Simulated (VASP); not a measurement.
# TiAs (Cmmm) in VASP: further runs

TiAs is run at these levels: PBE+D3(BJ); tasks: single point.

All numbers are computed with VASP 6.6.1; they aren't measurements. Logs are shortened: lines on timing, memory, paths and dates and some standing lists are left out, and cuts for length are marked.

## Step 1: The cell of the first run

Symmetry: Cmmm, No. 65, orthorhombic system. The conventional cell has a = 4.051 Å, b = 7.560 Å, c = 4.051 Å, α = 90.00°, β = 90.00°, γ = 90.00°. Ti (site symmetry mmm) has 4 As at 2.86 Å within 3.8 Å. As (site symmetry mmm) has 4 Ti at 2.86 Å within 3.8 Å.

## Step 2: Single point, PBE+D3(BJ)

INCAR

```
SYSTEM = TiAs
PREC     = Accurate       ! precision mode
ENCUT    = 500            ! plane-wave cutoff, eV
EDIFF    = 1E-6           ! SCF threshold, eV
ISMEAR   = 0              ! smearing method
SIGMA    = 0.1            ! smearing width, eV
LREAL    = .FALSE.        ! projectors in reciprocal space
LASPH    = .TRUE.         ! aspherical terms in the spheres
NELM     = 120            ! most SCF steps
ALGO     = Normal         ! electronic algorithm
ISIF     = 2              ! what is computed and relaxed
LWAVE    = .FALSE.        ! write WAVECAR
LCHARG   = .FALSE.        ! write CHGCAR
GGA      = PE             ! functional
IVDW     = 12             ! dispersion correction
NBANDS   = 16             ! bands
GGA_COMPAT= .FALSE.
```

KPOINTS

```
Automatic mesh
0
G
  6 6 4
  0 0 0
```

POSCAR

```
TiAs
1.0
    2.0257353000     -3.7800000000      0.0000000000
    2.0257353000      3.7800000000      0.0000000000
    0.0000000000      0.0000000000      4.0514706000
Ti As
1 1
Direct
    0.0000000000      0.0000000000      0.0000000000
    0.5000000000      0.5000000000      0.5000000000
```

Potentials or basis: VASP PAW PBE potentials, release 64 (Ti_sv, As).

Command:

```console
$ cat potpaw_PBE.64/Ti_sv/POTCAR potpaw_PBE.64/As/POTCAR > POTCAR
$ mpirun -np 1 vasp_std > vasp.out
```

OUTCAR:

```text
SYSTEM = TiAs
   PREC = Accurate
   ENCUT = 500
   EDIFF = 1E-6
   ISMEAR = 0
   LREAL = .FALSE.
   LASPH = .TRUE.
   NELM = 120
   ISIF = 2
   GGA = PE
   IVDW = 12
 IVDW          = 12

 ion  position               nearest neighbor table
   1  0.000  0.000  0.000-   2 2.86   2 2.86   2 2.86   2 2.86
   2  0.500  0.500  0.500-   1 2.86   1 2.86   1 2.86   1 2.86

  LATTYP: Found a base centered orthorhombic cell.
 ALAT       =     4.0514706000
 B/A-ratio  =     1.8659891053
 C/A-ratio  =     1.0000000000

  Lattice vectors:

 A1 = (   2.0257353000,  -3.7800000000,   0.0000000000)
 A2 = (   2.0257353000,   3.7800000000,   0.0000000000)
 A3 = (   0.0000000000,   0.0000000000,   4.0514706000)

Analysis of symmetry for initial positions (statically):
=====================================================================
 Subroutine PRICEL returns:
 Original cell was already a primitive cell.

 Routine SETGRP: Setting up the symmetry group for a
 base centered orthorhombic supercell.

 Subroutine GETGRP returns: Found  8 space group operations
 (whereof  8 operations were pure point group operations)
 out of a pool of  8 trial point group operations.

The static configuration has the point symmetry D_2h.

Analysis of symmetry for dynamics (positions and initial velocities):
=====================================================================
 Subroutine PRICEL returns:
 Original cell was already a primitive cell.

 Routine SETGRP: Setting up the symmetry group for a
 base centered orthorhombic supercell.

 Subroutine GETGRP returns: Found  8 space group operations
 (whereof  8 operations were pure point group operations)
 out of a pool of  8 trial point group operations.

The dynamic configuration has the point symmetry D_2h.

 Subroutine INISYM returns: Found  8 space group operations
 (whereof  8 operations are pure point group operations),
 and found     1 'primitive' translations

----------------------------------------------------------------------------------------

                                     Primitive cell

  volume of cell :      62.0465

  direct lattice vectors                    reciprocal lattice vectors
     2.025735300 -3.780000000  0.000000000     0.246823956 -0.132275132  0.000000000
     2.025735300  3.780000000  0.000000000     0.246823956  0.132275132  0.000000000
     0.000000000  0.000000000  4.051470600     0.000000000  0.000000000  0.246823956

  length of vectors
     4.288589920  4.288589920  4.051470600     0.280033526  0.280033526  0.246823956

  position of ions in fractional coordinates (direct lattice)
     0.000000000  0.000000000  0.000000000
     0.500000000  0.500000000  0.500000000

  ion indices of the primitive-cell ions
   primitive index   ion index
                 1           1
                 2           2

----------------------------------------------------------------------------------------

 KPOINTS: Automatic mesh

Automatic generation of k-mesh.
 Grid dimensions read from file:
 generate k-points for:    6    6    4

 Generating k-lattice:

  Cartesian coordinates                     Fractional coordinates (reciprocal lattice)
     0.041137326 -0.022045855  0.000000000     0.166666667  0.000000000  0.000000000
     0.041137326  0.022045855  0.000000000     0.000000000  0.166666667  0.000000000
     0.000000000  0.000000000  0.061705989     0.000000000  0.000000000  0.250000000

  Length of vectors
     0.046672254  0.046672254  0.061705989

  Shift w.r.t. Gamma in fractional coordinates (k-lattice)
     0.000000000  0.000000000  0.000000000

 Subroutine IBZKPT returns following result:
 ===========================================

 Found     39 irreducible k-points:

 Following reciprocal coordinates:
            Coordinates               Weight
  0.000000  0.000000  0.000000      1.000000
  0.166667  0.000000  0.000000      4.000000
  0.333333  0.000000  0.000000      4.000000
  0.500000  0.000000  0.000000      2.000000
  0.166667  0.166667  0.000000      2.000000
  0.333333  0.166667  0.000000      4.000000
[... 16 lines left out ...]
  0.333333  0.333333  0.250000      4.000000
  0.500000  0.333333  0.250000      8.000000
 [... further k-points ...]
   k-points           NKPTS =     39   k-points in BZ     NKDIM =     39   number of bands    NBANDS=     16
   number of dos      NEDOS =    301   number of ions     NIONS =      2
   total plane-waves  NPLWV =  30720
   dimension x,y,z NGX =    32 NGY =   32 NGZ =   30
   dimension x,y,z NGXF=    64 NGYF=   64 NGZF=   60
   ions per type =               1   1
   NGX,Y,Z   is equivalent  to a cutoff of  12.40, 12.40, 12.31 a.u.
   NGXF,Y,Z  is equivalent  to a cutoff of  24.81, 24.81, 24.62 a.u.
 SYSTEM =  TiAs
   PREC   = accura    normal or accurate (medium, high low for compatibility)
   ISTART =      0    job   : 0-new  1-cont  2-samecut
   ICHARG =      2    charge: 1-file 2-atom 10-const
   ISPIN  =      1    spin polarized calculation?
   LNONCOLLINEAR =      F non collinear calculations
   LSORBIT =      F    spin-orbit coupling
   LASPH  =      T    aspherical Exc in radial PAW
   ENCUT  =  500.0 eV  36.75 Ry    6.06 a.u.   7.82  7.82  7.39*2*pi/ulx,y,z
   NELM   =    120;   NELMIN=  2; NELMDL= -5     # of ELM steps
   EDIFF  = 0.1E-05   stopping-criterion for ELM
   LREAL  =      F    real-space projection
   EDIFFG = 0.1E-04   stopping-criterion for IOM
   NSW    =      0    number of steps for IOM
   IBRION =     -1    ionic relax: 0-MD 1-quasi-New 2-CG
   NFREE  =      0    steps in history (QN), initial steepest desc. (CG)
   ISIF   =      2    stress and relaxation
   ISYM   =      2    0-nonsym 1-usesym 2-fastsym
   POTIM  = 0.5000    time-step for ionic-motion
   TEBEG  =    0.0;   TEEND  =   0.0 temperature during run
   PSTRESS=    0.0 pullay stress
   NELECT =      17.0000    total number of electrons
   NUPDOWN=      -1.0000    fix difference up-down
   EMIN   =  10.00;   EMAX   =-10.00  energy-range for DOS
   EFERMI =   0.00;   METHOD = LEGACY
   ISMEAR =     0;   SIGMA  =   0.10  broadening in eV -4-tet -1-fermi 0-gaus
   EFERMI_NEDOS =   21; number of points for ismear=-14 and -15
   IALGO  =     38    algorithm
   IMIX   =      4    mixing-type and parameters
     AMIX     =   0.40;   BMIX     =  1.00
     AMIX_MAG =   1.60;   BMIX_MAG =  1.00
  volume/ion in A,a.u.               =      31.02       209.36
  Fermi-wavevector in a.u.,A,eV,Ry     =   1.063291  2.009328 15.382576  1.130587
  Thomas-Fermi vector in A             =   2.198771
   LORBIT       =      0    0 simple, 1 ext, 2 COOP (PROOUT), +10 PAW based schemes
   GGA     = PE    functional components
   LHFCALC =     F    Hartree Fock is set to
   AEXX    =    0.0000 exact exchange contribution
   IVDW    =    12    specifies the selected vdW correction
   LEPSILON=     F    determine dielectric tensor
   LRPA    =     F    only Hartree local field effects (RPA)
 non-spin polarized calculation
 Gauss-broadening in eV      SIGMA  =   0.10
  energy-cutoff  :      500.00
  volume of cell :       62.05
 maximum number of plane-waves:      1600
   NGX = 15   NGY = 15   NGZ = 15

 number of electron      17.0000002 magnetization

 Free energy of the ion-electron system (eV)
  ---------------------------------------------------
  ext. energy  EPLUGINS =         0.00000000
  ---------------------------------------------------
  free energy    TOTEN  =       -11.59931727 eV

  energy without entropy =      -11.57315555  energy(sigma->0) =      -11.58623641

 E-fermi :   2.8957     XC(G=0):  -8.6209

 val. band max:        2.8952340019   @ k =  -0.1667   0.1667   0.2500
 cond. band min:       2.9142875385   @ k =  -0.3333   0.1667   0.2500
 fundamental gap:      0.0190535366
 Fermi energy:         2.8957056828

 k-point     1 :       0.0000    0.0000    0.0000
  band No.  band energies     occupation
      1     -55.2126      2.00000
      2     -31.4619      2.00000
      3     -31.4562      2.00000
      4     -31.3847      2.00000
      5      -7.8100      2.00000
      6       2.0682      2.00000
[... 8 lines left out ...]
     15       9.7610      0.00000
     16      10.6018      0.00000

 k-point     2 :       0.1667    0.0000    0.0000
  band No.  band energies     occupation
      1     -55.2125      2.00000
      2     -31.4624      2.00000
      3     -31.4557      2.00000
      4     -31.3874      2.00000
      5      -7.6416      2.00000
      6       1.1197      2.00000
[... 8 lines left out ...]
     15       8.5441      0.00000
     16      10.1246      0.00000

 k-point     3 :       0.3333    0.0000    0.0000
  band No.  band energies     occupation
      1     -55.2122      2.00000
      2     -31.4635      2.00000
      3     -31.4548      2.00000
      4     -31.3928      2.00000
      5      -7.2525      2.00000
      6      -0.4658      2.00000
[... 8 lines left out ...]
     15       7.8213      0.00000
     16      10.3650      0.00000

 k-point     4 :       0.5000    0.0000    0.0000
  band No.  band energies     occupation
      1     -55.2121      2.00000
      2     -31.4640      2.00000
      3     -31.4544      2.00000
      4     -31.3955      2.00000
      5      -7.0205      2.00000
      6      -1.1280      2.00000
[... 8 lines left out ...]
     15       8.0026      0.00000
     16       9.5897      0.00000

 k-point     5 :       0.1667    0.1667    0.0000
  band No.  band energies     occupation
      1     -55.2122      2.00000
      2     -31.4628      2.00000
      3     -31.4549      2.00000
      4     -31.3927      2.00000
      5      -7.3167      2.00000
      6      -0.2715      2.00000
[... 8 lines left out ...]
     15       7.4167      0.00000
     16       9.8502      0.00000

 k-point     6 :       0.3333    0.1667    0.0000
  band No.  band energies     occupation
      1     -55.2121      2.00000
      2     -31.4640      2.00000
      3     -31.4544      2.00000
      4     -31.3955      2.00000
      5      -7.0238      2.00000
      6      -1.0113      2.00000
[... 8 lines left out ...]
     15       7.8229      0.00000
     16       9.7727      0.00000
[... 267 lines left out ...]
 k-point    21 :      -0.3333    0.1667    0.2500
  band No.  band energies     occupation
      1     -55.2122      2.00000
      2     -31.4642      2.00000
      3     -31.4606      2.00000
      4     -31.3871      2.00000
      5      -7.2474      2.00000
      6       0.0815      2.00000
[... 8 lines left out ...]
     15       8.9213      0.00000
     16       9.4280      0.00000

 k-point    22 :      -0.1667    0.1667    0.2500
  band No.  band energies     occupation
      1     -55.2123      2.00000
      2     -31.4629      2.00000
      3     -31.4611      2.00000
      4     -31.3842      2.00000
      5      -7.4383      2.00000
      6      -0.0060      2.00000
[... 8 lines left out ...]
     15       8.7323      0.00000
     16      10.1999      0.00000

 k-point    23 :       0.3333    0.3333    0.2500
  band No.  band energies     occupation
      1     -55.2119      2.00000
      2     -31.4652      2.00000
      3     -31.4597      2.00000
      4     -31.3925      2.00000
      5      -6.9314      2.00000
      6      -0.1874      2.00000
[... 8 lines left out ...]
     15       7.1255      0.00000
     16      10.9872      0.00000

 k-point    24 :       0.5000    0.3333    0.2500
  band No.  band energies     occupation
      1     -55.2121      2.00000
      2     -31.4662      2.00000
      3     -31.4604      2.00000
      4     -31.3875      2.00000
      5      -7.0795      2.00000
      6       0.2194      2.00000
[... 8 lines left out ...]
     15       8.7010      0.00000
     16       9.2908      0.00000

 [... further k-points ...]

------------------------ aborting loop because EDIFF is reached ----------------------------------------

 Edisp (eV)   -0.61363

 E8    (eV) :    -0.2763

  FORCE on cell =-STRESS in cart. coord.  units (eV):
  Direction    XX          YY          ZZ          XY          YZ          ZX
  --------------------------------------------------------------------------------------
  -------------------------------------------------------------------------------------
  Total      -8.17903    -3.35930    -8.21963     0.00000     0.00000     0.00000
  in kB    -211.20072   -86.74447  -212.24905     0.00000     0.00000     0.00000
  external pressure =     -170.06 kB  Pullay stress =        0.00 kB

 VOLUME and BASIS-vectors are now :
 -----------------------------------------------------------------------------
  energy-cutoff  :      500.00
  volume of cell :       62.05
      direct lattice vectors                 reciprocal lattice vectors
     2.025735300 -3.780000000  0.000000000     0.246823956 -0.132275132  0.000000000
     2.025735300  3.780000000  0.000000000     0.246823956  0.132275132  0.000000000
     0.000000000  0.000000000  4.051470600     0.000000000  0.000000000  0.246823956

 POSITION                                       TOTAL-FORCE (eV/Angst)
 -----------------------------------------------------------------------------------
      0.00000      0.00000      0.00000         0.000000      0.000000      0.000000
      2.02574      0.00000      2.02574        -0.000000      0.000000      0.000000
 -----------------------------------------------------------------------------------
    total drift:                                0.000000     -0.000000      0.000000

  FREE ENERGIE OF THE ION-ELECTRON SYSTEM (eV)
  ---------------------------------------------------
  free  energy   TOTEN  =       -12.2129501848 eV

  energy  without entropy=      -12.1867884731  energy(sigma->0) =      -12.19986933
```

It took 20 s on 1 thread of Intel Xeon 8481C, shared host; peak memory 0.2 GiB.

Results:

```yaml
Free_energy: -12.2130 eV
Pressure: -17.0 GPa
Band_gap_on_the_k_mesh: zero (an odd number of electrons rules out a gap without spin polarisation)
Dispersion_energy_per_atom: -0.307 eV
```

Stress tensor (GPa, compression positive):
```
-21.12   0.00   0.00
  0.00  -8.67   0.00
  0.00   0.00 -21.22
```

Caveat: the k points lie up to 0.39 Å⁻¹ apart, too coarse for converged energies and pressures of a metal; an odd number of electrons without spin polarisation forces a metal; a magnetic or distorted state may lie lower.

## Step 3: Single point, PBE+D3(BJ)

This run uses another cell than the first one, of 15.75 Å³/atom.

INCAR

```
  PREC = Accurate
  ENCUT = 500
  EDIFF = 1E-6
  ISMEAR = 0
  SIGMA = 0.1
  LREAL = False
  LASPH = True
  NELM = 120
  ALGO = Normal
  ISIF = 2
  LWAVE = False
  LCHARG = False
  GGA = PE
  IVDW = 12
  NBANDS = 16
  GGA_COMPAT = False
```

KPOINTS

```
regular mesh
0
Gamma
  6 6 6
```

POSCAR

```
TiAs
1.0
    1.8213038195     -2.4357470405      0.0000000000
    1.8213038195      2.4357470405      0.0000000000
    0.0000000000      0.0000000000      3.5497493264
Ti As
1 1
Direct
    0.0000000000      0.0000000000      0.0000000000
    0.5000000000      0.5000000000      0.5000000000
```

Potentials or basis: VASP PAW PBE potentials, release 64 (Ti_sv, As).

Command:

```console
$ cat potpaw_PBE.64/Ti_sv/POTCAR potpaw_PBE.64/As/POTCAR > POTCAR
$ mpirun -np 1 vasp_std > vasp.out
```

Wall time 14 s (1 thread of Intel Xeon 8481C, shared host); peak memory 0.17 GiB.

It converged, with:

* Free energy: -14.9228 eV
* Pressure: 0.2 GPa
* Band gap on the k mesh: zero (an odd number of electrons rules out a gap without spin polarisation)
* Dispersion energy per atom: -0.615 eV

Stress tensor (GPa, compression positive):
```
 0.39  0.00  0.00
 0.00 -0.03  0.00
 0.00  0.00  0.34
```

Levels at points of the mesh, in eV from the Fermi level:
```csv
k point,band 6,band 7,band 8,band 9,band 10,band 11
"(0.00, 0.00, 0.00)",-2.23,-1.96,-1.03,0.79,1.13,1.25
"(0.50, 0.00, 0.00)",-7.28,-3.34,-2.08,0.97,1.33,2.97
"(0.50, 0.50, 0.00)",-5.88,-2.70,-1.71,-0.51,-0.13,0.85
"(0.00, 0.00, 0.50)",-7.30,-1.93,-0.66,0.75,0.93,1.55
"(0.50, 0.00, 0.50)",-5.58,-4.27,-1.96,0.39,1.36,1.64
"(0.50, 0.50, 0.50)",-6.24,-5.11,-4.45,1.23,1.72,2.69
```

Caveat: an odd number of electrons without spin polarisation forces a metal; a magnetic or distorted state may lie lower.

The gap in the log of VASP goes by the Fermi energy; the results here count the filled bands.